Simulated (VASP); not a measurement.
# MgO (Periclase): NMR shieldings, part 3 of 3

What are the shielding tensors of MgO (Periclase)? The cell is of the rock-salt type, one of the forms listed for this formula. The start is a cell from a database of measured crystal structures.

VASP 6.6.1, plane waves and PAW; the level of theory is named at each step.

So far. Step 2 (Ground state): The cell has a gap of 4.69 eV on this mesh and a pressure of +3.4 GPa, which holds the misfit of the given cell and coordinates with this functional, and any error of cutoff, mesh and data sets.

The database entry behind the starting cell differs from later determinations by our own check (about 0.1 % long), so it need not match the best structure at ambient conditions.

## 4. Another functional

This step: chemical shifts by linear response (GIPAW), LDA; plane waves and PAW (Mg, O) (VASP 6.6.1).

The functional is changed, to see how much the shieldings depend on it.

Contents of INCAR:

```
SYSTEM = MgO
PREC = Accurate
ENCUT = 560
EDIFF = 1E-09
NELM = 100
ISMEAR = 0
SIGMA = 0.01
LREAL = .FALSE.
ALGO = Normal
GGA = CA
NBANDS = 10
LWAVE = .FALSE.
LCHARG = .FALSE.
KPAR = 2
LCHIMAG = .TRUE.
LEFG = .TRUE.
DQ = 0.001
ICHIBARE = 1
LNMR_SYM_RED = .TRUE.
```

Contents of POSCAR:

```
MgO
1.0
    0.0000000000      2.1085000000      2.1085000000
    2.1085000000      0.0000000000      2.1085000000
    2.1085000000      2.1085000000      0.0000000000
Mg O
1 1
Direct
    0.0000000000      0.0000000000      0.0000000000
    0.5000000000      0.5000000000      0.5000000000
```

Contents of KPOINTS:

```
Automatic mesh
0
Gamma
8 8 8
0 0 0
```

Potentials, in the order of the species: Mg and O (PBE family, release 64).

Run with:

```sh
$ mpirun -np 2 vasp_std
```

What it wrote:

```text
[banner, memory and clock lines left out]
running    2 mpi-ranks, on    1 nodes
 distrk:  each k-point on    1 cores,    2 groups
 distr:  one band on    1 cores,    1 groups

 POSCAR found type information on POSCAR MgO
 POSCAR found :  2 types and       2 ions
|                                                                             |
|               ----> ADVICE to this user running VASP <----                  |
|                                                                             |
|     You enforced a specific xc type in the INCAR file but a different       |
|     [... a line on the potential file left out ...]
|     I HOPE YOU KNOW WHAT YOU ARE DOING!                                     |
|                                                                             |

 LDA part: xc-table for (Slater(with rela. corr.)+CA(PZ))
 , standard interpolation
 POSCAR, INCAR and KPOINTS ok, starting setup
 FFT: planning ... GRIDC
 FFT: planning ... GRID_SOFT
 FFT: planning ... GRID
 WAVECAR not read
 entering main loop
       N       E                     dE             d eps       ncg     rms          rms(c)
DAV:   1     0.112884271236E+02    0.11288E+02   -0.48809E+03   660   0.758E+02
DAV:   2    -0.142301133650E+02   -0.25519E+02   -0.25006E+02   652   0.134E+02
DAV:   3    -0.147255223502E+02   -0.49541E+00   -0.49515E+00   698   0.173E+01
DAV:   4    -0.147266462066E+02   -0.11239E-02   -0.11238E-02   654   0.913E-01
DAV:   5    -0.147266495672E+02   -0.33606E-05   -0.33606E-05   644   0.490E-02    0.664E+00
DAV:   6    -0.133682219009E+02    0.13584E+01   -0.81784E+00   586   0.167E+01    0.224E+00
DAV:   7    -0.133303234278E+02    0.37898E-01   -0.58985E-02   626   0.230E+00    0.127E+00
DAV:   8    -0.133078082446E+02    0.22515E-01   -0.28731E-02   588   0.187E+00    0.197E-01
DAV:   9    -0.133076122186E+02    0.19603E-03   -0.18651E-04   666   0.114E-01    0.136E-01
DAV:  10    -0.133074779492E+02    0.13427E-03   -0.32016E-04   608   0.168E-01    0.835E-03
DAV:  11    -0.133074772009E+02    0.74834E-06   -0.37432E-06   630   0.112E-02    0.327E-03
DAV:  12    -0.133074772061E+02   -0.52411E-08   -0.15436E-07   648   0.281E-03    0.705E-04
DAV:  13    -0.133074772034E+02    0.27212E-08   -0.53708E-09   626   0.847E-04    0.407E-05
DAV:  14    -0.133074772042E+02   -0.81184E-09   -0.25154E-11   338   0.513E-05
ion   1
     0.0000000     0.0000000    -0.0000000    -0.0000000     0.0000000     0.0000000
     0.0000337     0.0000000    -0.0000000    -0.0000000     0.0000000     0.0000000
     0.0000464     0.0000000    -0.0000000    -0.0000000     0.0000000     0.0000000
     0.0000638     0.0000000    -0.0000000    -0.0000000     0.0000000     0.0000000
     0.0000879     0.0000000    -0.0000000    -0.0000000     0.0000000     0.0000000

     0.0000000    -0.0000000     0.0000000    -0.0000000    -0.0000000     0.0000000
     0.0000337    -0.0000000     0.0000000    -0.0000000    -0.0000000     0.0000000
     0.0000464    -0.0000000     0.0000000    -0.0000000    -0.0000000     0.0000000
     0.0000638    -0.0000000     0.0000000    -0.0000000    -0.0000000     0.0000000
     0.0000879    -0.0000000     0.0000000    -0.0000000    -0.0000000     0.0000000

ion   2
     0.0000000     0.0000000     0.0000000    -0.0000000     0.0000000     0.0000000
     0.0000293     0.0000000     0.0000000    -0.0000000     0.0000000     0.0000000
     0.0000403     0.0000000     0.0000000    -0.0000000     0.0000000     0.0000000
     0.0000555     0.0000000     0.0000000    -0.0000000     0.0000000     0.0000000
     0.0000765     0.0000000     0.0000000    -0.0000000     0.0000000     0.0000000

     0.0000000     0.0000000     0.0000000    -0.0000000     0.0000000     0.0000000
     0.0000293     0.0000000     0.0000000    -0.0000000     0.0000000     0.0000000
     0.0000403     0.0000000     0.0000000    -0.0000000     0.0000000     0.0000000
     0.0000555     0.0000000     0.0000000    -0.0000000     0.0000000     0.0000000
     0.0000765     0.0000000     0.0000000    -0.0000000     0.0000000     0.0000000

   1 F= -.13307477E+02 E0= -.13307477E+02  d E =-.568478E-34
DAV:   1    -0.210482454876E+02   -0.21048E+02    0.00000E+00     0   0.000E+00
DAV:   2    -0.210482454876E+02    0.00000E+00    0.00000E+00     0   0.000E+00
BDIR= 1  IDIR= 2  IQ= -1
DAV:   1    -0.420915572524E+02   -0.42092E+02   -0.10369E-02   614   0.556E-01
DAV:   2    -0.420915745075E+02   -0.17255E-04   -0.17255E-04   632   0.106E-01
DAV:   3    -0.420915745356E+02   -0.28116E-07   -0.28123E-07   712   0.444E-03
DAV:   4    -0.420915745357E+02   -0.80831E-10   -0.85267E-10   654   0.205E-04
       N       E                     dE             d eps       ncg     rms
RMM:   1    -0.236665207556E+02   -0.23667E+02   -0.25076E+01  1169   0.280E+01
RMM:   2    -0.241196679190E+02   -0.45315E+00   -0.10379E+00  1280   0.323E+00
RMM:   3    -0.241432916141E+02   -0.23624E-01   -0.13988E-02  1301   0.409E-01
RMM:   4    -0.241438083963E+02   -0.51678E-03   -0.10635E-03  1295   0.752E-02
RMM:   5    -0.241438529163E+02   -0.44520E-04   -0.37787E-05  1300   0.142E-02
RMM:   6    -0.241438545038E+02   -0.15875E-05   -0.33142E-06  1256   0.327E-03
RMM:   7    -0.241438546763E+02   -0.17247E-06   -0.11826E-07  1103   0.674E-04
RMM:   8    -0.241438546814E+02   -0.51763E-08   -0.11068E-08  1031   0.177E-04
RMM:   9    -0.241438546821E+02   -0.67030E-09   -0.38922E-10   961   0.520E-05
BDIR= 1  IDIR= 2  IQ=  0
DAV:   1    -0.420964902782E+02   -0.42096E+02   -0.11660E-12   320   0.132E-05
DAV:   2    -0.420964902782E+02   -0.62954E-10    0.58823E-13   318   0.332E-06
       N       E                     dE             d eps       ncg     rms
RMM:   1    -0.236822383274E+02   -0.23682E+02   -0.25166E+01  1170   0.280E+01
RMM:   2    -0.241379767280E+02   -0.45574E+00   -0.10392E+00  1267   0.323E+00
RMM:   3    -0.241617468977E+02   -0.23770E-01   -0.14109E-02  1288   0.410E-01
RMM:   4    -0.241622686698E+02   -0.52177E-03   -0.10723E-03  1272   0.751E-02
RMM:   5    -0.241623135349E+02   -0.44865E-04   -0.38131E-05  1262   0.140E-02
RMM:   6    -0.241623151347E+02   -0.15998E-05   -0.33309E-06  1192   0.321E-03
RMM:   7    -0.241623153079E+02   -0.17318E-06   -0.11892E-07  1042   0.657E-04
RMM:   8    -0.241623153131E+02   -0.51846E-08   -0.11051E-08   964   0.173E-04
RMM:   9    -0.241623153137E+02   -0.66814E-09   -0.38838E-10   916   0.505E-05
BDIR= 1  IDIR= 2  IQ=  1
DAV:   1    -0.421014828547E+02   -0.42101E+02   -0.10360E-02   614   0.556E-01
DAV:   2    -0.421015000797E+02   -0.17225E-04   -0.17225E-04   632   0.106E-01
DAV:   3    -0.421015001079E+02   -0.28209E-07   -0.28201E-07   710   0.444E-03
[...]
RMM:   7    -0.289135011123E+02   -0.20831E-06   -0.12522E-07  1125   0.929E-04
RMM:   8    -0.289135011173E+02   -0.50387E-08   -0.11992E-08  1065   0.234E-04
RMM:   9    -0.289135011180E+02   -0.65808E-09   -0.33927E-10  1001   0.609E-05
       N       E                     dE             d eps       ncg     rms
RLQ:   1    -0.385497465654E+00   -0.38550E+00   -0.61698E-01   865   0.355E+00
RLQ:   2    -0.407369101576E+00   -0.21872E-01   -0.31531E-02  1142   0.765E-01
RLQ:   3    -0.408022511915E+00   -0.65341E-03   -0.72656E-04  1167   0.828E-02
RLQ:   4    -0.408043055065E+00   -0.20543E-04   -0.26080E-05  1127   0.148E-02
RLQ:   5    -0.408044101621E+00   -0.10466E-05   -0.20369E-06  1064   0.275E-03
RLQ:   6    -0.408044164474E+00   -0.62853E-07   -0.97559E-08   964   0.627E-04
RLQ:   7    -0.408044169640E+00   -0.51667E-08   -0.72225E-09   862   0.142E-04
RLQ:   8    -0.408044169905E+00   -0.26470E-09   -0.43129E-10   755   0.499E-05
BDIR= 3  IDIR= 1  IQ= -1
DAV:   1    -0.420929646927E+02   -0.42093E+02   -0.10233E-02   608   0.559E-01
DAV:   2    -0.420929840389E+02   -0.19346E-04   -0.19346E-04   632   0.107E-01
DAV:   3    -0.420929840625E+02   -0.23600E-07   -0.23637E-07   690   0.424E-03
DAV:   4    -0.420929840626E+02   -0.74635E-10   -0.57179E-10   666   0.185E-04
       N       E                     dE             d eps       ncg     rms
RMM:   1    -0.276796257210E+02   -0.27680E+02   -0.42955E+01  1189   0.303E+01
RMM:   2    -0.285619061052E+02   -0.88228E+00   -0.18426E+00  1299   0.444E+00
RMM:   3    -0.286008712998E+02   -0.38965E-01   -0.22397E-02  1327   0.585E-01
RMM:   4    -0.286016236396E+02   -0.75234E-03   -0.17770E-03  1338   0.115E-01
RMM:   5    -0.286016919437E+02   -0.68304E-04   -0.48144E-05  1347   0.211E-02
RMM:   6    -0.286016938191E+02   -0.18755E-05   -0.47007E-06  1272   0.481E-03
RMM:   7    -0.286016940391E+02   -0.21999E-06   -0.12652E-07  1165   0.939E-04
RMM:   8    -0.286016940444E+02   -0.52806E-08   -0.14110E-08  1126   0.235E-04
RMM:   9    -0.286016940449E+02   -0.53174E-09   -0.29810E-10  1049   0.557E-05
BDIR= 3  IDIR= 1  IQ=  0
DAV:   1    -0.420964902782E+02   -0.42096E+02   -0.12110E-12   320   0.132E-05
DAV:   2    -0.420964902782E+02    0.58975E-12    0.65546E-13   318   0.332E-06
       N       E                     dE             d eps       ncg     rms
RMM:   1    -0.276865037626E+02   -0.27687E+02   -0.42968E+01  1189   0.303E+01
RMM:   2    -0.285684939330E+02   -0.88199E+00   -0.18421E+00  1285   0.444E+00
RMM:   3    -0.286073967521E+02   -0.38903E-01   -0.22390E-02  1305   0.585E-01
RMM:   4    -0.286081492206E+02   -0.75247E-03   -0.17795E-03  1303   0.115E-01
RMM:   5    -0.286082176637E+02   -0.68443E-04   -0.48152E-05  1304   0.210E-02
RMM:   6    -0.286082195393E+02   -0.18756E-05   -0.47148E-06  1225   0.479E-03
RMM:   7    -0.286082197601E+02   -0.22086E-06   -0.12647E-07  1108   0.934E-04
RMM:   8    -0.286082197654E+02   -0.52742E-08   -0.14180E-08  1068   0.234E-04
RMM:   9    -0.286082197659E+02   -0.53186E-09   -0.29478E-10   976   0.557E-05
BDIR= 3  IDIR= 1  IQ=  1
DAV:   1    -0.421001073014E+02   -0.42100E+02   -0.10231E-02   614   0.559E-01
DAV:   2    -0.421001266950E+02   -0.19394E-04   -0.19394E-04   632   0.107E-01
DAV:   3    -0.421001267186E+02   -0.23585E-07   -0.23588E-07   700   0.424E-03
DAV:   4    -0.421001267187E+02   -0.56822E-10   -0.59896E-10   658   0.187E-04
       N       E                     dE             d eps       ncg     rms
RMM:   1    -0.276928768020E+02   -0.27693E+02   -0.42979E+01  1190   0.303E+01
RMM:   2    -0.285745483818E+02   -0.88167E+00   -0.18414E+00  1300   0.444E+00
RMM:   3    -0.286133942166E+02   -0.38846E-01   -0.22391E-02  1326   0.585E-01
RMM:   4    -0.286141472144E+02   -0.75300E-03   -0.17828E-03  1340   0.115E-01
RMM:   5    -0.286142158371E+02   -0.68623E-04   -0.48240E-05  1349   0.210E-02
RMM:   6    -0.286142177167E+02   -0.18796E-05   -0.47359E-06  1271   0.480E-03
RMM:   7    -0.286142179389E+02   -0.22213E-06   -0.12678E-07  1162   0.937E-04
RMM:   8    -0.286142179441E+02   -0.52872E-08   -0.14266E-08  1123   0.234E-04
RMM:   9    -0.286142179447E+02   -0.53628E-09   -0.29442E-10  1045   0.561E-05
BDIR= 3  IDIR= 2  IQ= -1
DAV:   1    -0.420915572524E+02   -0.42092E+02   -0.10369E-02   614   0.556E-01
DAV:   2    -0.420915745075E+02   -0.17255E-04   -0.17255E-04   632   0.106E-01
DAV:   3    -0.420915745356E+02   -0.28084E-07   -0.28123E-07   712   0.444E-03
DAV:   4    -0.420915745357E+02   -0.10613E-09   -0.85245E-10   654   0.205E-04
       N       E                     dE             d eps       ncg     rms
RMM:   1    -0.280622085752E+02   -0.28062E+02   -0.43278E+01  1162   0.307E+01
RMM:   2    -0.289100964361E+02   -0.84789E+00   -0.16826E+00  1282   0.436E+00
RMM:   3    -0.289466505731E+02   -0.36554E-01   -0.21248E-02  1302   0.573E-01
RMM:   4    -0.289473765048E+02   -0.72593E-03   -0.16645E-03  1333   0.112E-01
RMM:   5    -0.289474416296E+02   -0.65125E-04   -0.47526E-05  1315   0.207E-02
RMM:   6    -0.289474435026E+02   -0.18731E-05   -0.45927E-06  1258   0.475E-03
RMM:   7    -0.289474437192E+02   -0.21661E-06   -0.12902E-07  1116   0.943E-04
RMM:   8    -0.289474437246E+02   -0.53705E-08   -0.14100E-08  1074   0.237E-04
RMM:   9    -0.289474437251E+02   -0.52905E-09   -0.30667E-10  1000   0.574E-05
BDIR= 3  IDIR= 2  IQ=  0
DAV:   1    -0.420964902782E+02   -0.42096E+02   -0.12113E-12   320   0.132E-05
DAV:   2    -0.420964902782E+02    0.67786E-11    0.48361E-13   318   0.332E-06
       N       E                     dE             d eps       ncg     rms
RMM:   1    -0.280345966951E+02   -0.28035E+02   -0.43148E+01  1162   0.307E+01
RMM:   2    -0.288801115575E+02   -0.84551E+00   -0.16807E+00  1266   0.435E+00
RMM:   3    -0.289166558709E+02   -0.36544E-01   -0.21212E-02  1289   0.573E-01
RMM:   4    -0.289173800382E+02   -0.72417E-03   -0.16589E-03  1293   0.112E-01
RMM:   5    -0.289174449208E+02   -0.64883E-04   -0.47402E-05  1293   0.207E-02
RMM:   6    -0.289174467886E+02   -0.18678E-05   -0.45696E-06  1207   0.474E-03
RMM:   7    -0.289174470039E+02   -0.21529E-06   -0.12864E-07  1070   0.942E-04
RMM:   8    -0.289174470093E+02   -0.53557E-08   -0.14016E-08  1030   0.237E-04
RMM:   9    -0.289174470098E+02   -0.52464E-09   -0.30698E-10   959   0.577E-05
BDIR= 3  IDIR= 2  IQ=  1
DAV:   1    -0.421014828547E+02   -0.42101E+02   -0.10360E-02   614   0.556E-01
DAV:   2    -0.421015000797E+02   -0.17225E-04   -0.17225E-04   632   0.106E-01
DAV:   3    -0.421015001079E+02   -0.28166E-07   -0.28201E-07   710   0.444E-03
DAV:   4    -0.421015001080E+02   -0.94552E-10   -0.80675E-10   654   0.199E-04
       N       E                     dE             d eps       ncg     rms
RMM:   1    -0.280067141540E+02   -0.28007E+02   -0.43016E+01  1162   0.307E+01
RMM:   2    -0.288497440874E+02   -0.84303E+00   -0.16782E+00  1281   0.435E+00
RMM:   3    -0.288862670765E+02   -0.36523E-01   -0.21173E-02  1307   0.573E-01
RMM:   4    -0.288869895767E+02   -0.72250E-03   -0.16534E-03  1324   0.112E-01
RMM:   5    -0.288870542159E+02   -0.64639E-04   -0.47305E-05  1328   0.207E-02
RMM:   6    -0.288870560795E+02   -0.18636E-05   -0.45486E-06  1246   0.474E-03
RMM:   7    -0.288870562935E+02   -0.21405E-06   -0.12839E-07  1124   0.941E-04
RMM:   8    -0.288870562989E+02   -0.53436E-08   -0.13916E-08  1075   0.237E-04
RMM:   9    -0.288870562994E+02   -0.52273E-09   -0.30851E-10   999   0.573E-05
       N       E                     dE             d eps       ncg     rms
RLQ:   1    -0.346714259851E+00   -0.34671E+00   -0.53065E-01   751   0.294E+00
RLQ:   2    -0.366394475256E+00   -0.19680E-01   -0.29683E-02  1064   0.621E-01
RLQ:   3    -0.366946284574E+00   -0.55181E-03   -0.61973E-04  1057   0.635E-02
RLQ:   4    -0.366963059403E+00   -0.16775E-04   -0.25751E-05   993   0.113E-02
RLQ:   5    -0.366964092143E+00   -0.10327E-05   -0.18730E-06   911   0.224E-03
RLQ:   6    -0.366964151386E+00   -0.59243E-07   -0.11021E-07   799   0.550E-04
RLQ:   7    -0.366964157222E+00   -0.58360E-08   -0.75090E-09   721   0.138E-04
RLQ:   8    -0.366964157513E+00   -0.29169E-09   -0.55291E-10   629   0.534E-05
```

Elapsed: 65 s, on 2 MPI ranks of AMD EPYC 9R14 (Zen 4), shared host; peak memory 0.26 GiB; 2.1 min of CPU time.

OUTCAR, selected parts (step 4):

```text
The static configuration has the point symmetry O_h .

 Found     29 irreducible k-points:

   NELECT =       8.0000    total number of electrons

  Total       -0.7541060     -0.7541060     -0.7541060      0.0000000      0.0000000     -0.0000000
  in kB      -64.4454323    -64.4454323    -64.4454323      0.0000000      0.0000000     -0.0000000
  external PRESSURE =     -64.4454323 kB  Pullay stress =       0.0000000 kB

 POSITION                                       TOTAL-FORCE (eV/Angst)
 -----------------------------------------------------------------------------------
      0.00000      0.00000      0.00000         0.000000      0.000000      0.000000
      2.10850      2.10850      2.10850        -0.000000     -0.000000     -0.000000
 -----------------------------------------------------------------------------------
    total drift:                               -0.000000     -0.000000      0.000000

  ORBITAL MAGNETIC SUSCEPTIBILITY, excluding core contribution
 -------------------------------------------------------------
  Approximate magnetic susceptibility, pGv (10^-6 cm^3/mole)
     1        -12.123090          0.000000          0.000000
     2          0.000000        -12.123090          0.000000
     3         -0.000000          0.000000        -12.123090
 -------------------------------------------------------------
  Approximate magnetic susceptibility, vGv (10^-6 cm^3/mole)
     1        -11.899368          0.000000          0.000000
     2          0.000000        -11.899368          0.000000
     3         -0.000000          0.000000        -11.899368

  BDIR labels direction of applied magnetic field (i.e. B0)
  For BDIR==1, B0 along x-axis, etc.
  Induced field listed along cartesian directions for each BDIR
 ------------------------------------------------------------------------------------------
                 EXCLUDING G=0 CONTRIBUTION              INCLUDING G=0 CONTRIBUTION
 ------------------------------------------------------------------------------------------
  ion  BDIR            X           Y           Z                X           Y           Z
          (   iso_shield        span        skew ) (   iso_shield        span        skew )
 ------------------------------------------------------------------------------------------
    1     1     536.2050      0.0000      0.0000         548.1240      0.0000     -0.0000
          2       0.0000    536.2050      0.0000          -0.0000    548.1240      0.0000
          3       0.0000      0.0000    536.2050           0.0000      0.0000    548.1240
          (     536.2050      0.0000      0.0000 ) (     548.1240      0.0000      0.0000 )

    2     1     175.1023     -0.0000      0.0000         187.0213     -0.0000     -0.0000
          2       0.0000    175.1023      0.0000           0.0000    187.0213      0.0000
          3       0.0000     -0.0000    175.1023           0.0000     -0.0000    187.0213
          (     175.1023      0.0000      0.0000 ) (     187.0213      0.0000      0.0000 )
 ------------------------------------------------------------------------------------------

[... 10 parts as in an earlier step ...]

[... 1 further part left out ...]
```

The PAW data sets were made with PBE, though LDA sets exist; this is a small mismatch.

Numbers from this step:

```
free energy (TOTEN)            : -13.31 eV
Fermi energy                   : 2.878 eV
pressure                       : -6.445 GPa
gap on the k-mesh              : 4.643 eV
least direct gap on the k-mesh : 4.643 eV
```

Valence and core; the G = 0 term is that of a spherical sample. NMR shielding, by row:

```tsv
atom	isotropic shielding (ppm)	span (ppm)	skew	isotropic shielding without the G = 0 term (ppm)
Mg1	548.1	0	-	536.2
O2	187	0	-	175.1
```

Electric field gradients, by row:

```tsv
atom	Vxx (V/Å²)	Vyy (V/Å²)	Vzz (V/Å²)	asymmetry
Mg1	0	0	0	-
O2	0.002	0.002	-0.004	-
```

Against the first run the largest change is -12.7 ppm, on O2.

## 5. Summary

This step: chemical shifts by linear response (GIPAW), PBE, LDA; plane waves and PAW (VASP 6.6.1).

Derived from the runs above.

Isotropic shieldings. Cost is wall time times ranks on a shared host. Shieldings by setting:

```tsv
run	ENCUT (eV)	k mesh	Mg1 a (ppm)	O2 b (ppm)	cost (core minutes)
first run	560	8x8x8	552.6	199.7	2.17
another functional	560	8x8x8	548.1	187	2.17
```

## 6. Outcome

```json
{
 "Mg, isotropic shielding": "552.6 ppm",
 "O, isotropic shielding": "199.7 ppm"
}
```

At PBE the isotropic shieldings are Mg 552.6 ppm; O 199.7 ppm. In the first run all tensors are isotropic to 0.5 ppm, as the cubic site symmetry asks. In the undistorted cell the field gradients vanish by symmetry; what its table shows is numerical noise. Against the first shielding run, the one with another functional moves the shieldings by at most 13 ppm. Shifts were not obtained, since a shift is the shielding of a reference compound, computed alike, less these values. The G = 0 term is the part set by the sample's shape, taken here for a sphere. No finer mesh was run. The cell is of the rock-salt type, one of the forms listed for this formula. The given cell is kept, although it stands at +3.3 GPa at PBE and ENCUT = 560 eV, which holds the mismatch of the given cell with this functional and any basis-set error.

[Lines on the potential files, build, host, timing and source positions are cut from VASP's logs without a mark.]

[Logs are printed without paths, hosts, clocks, repeated set-up lines and the standing remarks that a program may print on its own settings, such as how far it seeks lower states.]

[Hosts, paths, dates, database ids (printed as entryN), source tags and the programs' standing remarks are cut or masked in the printed files.]
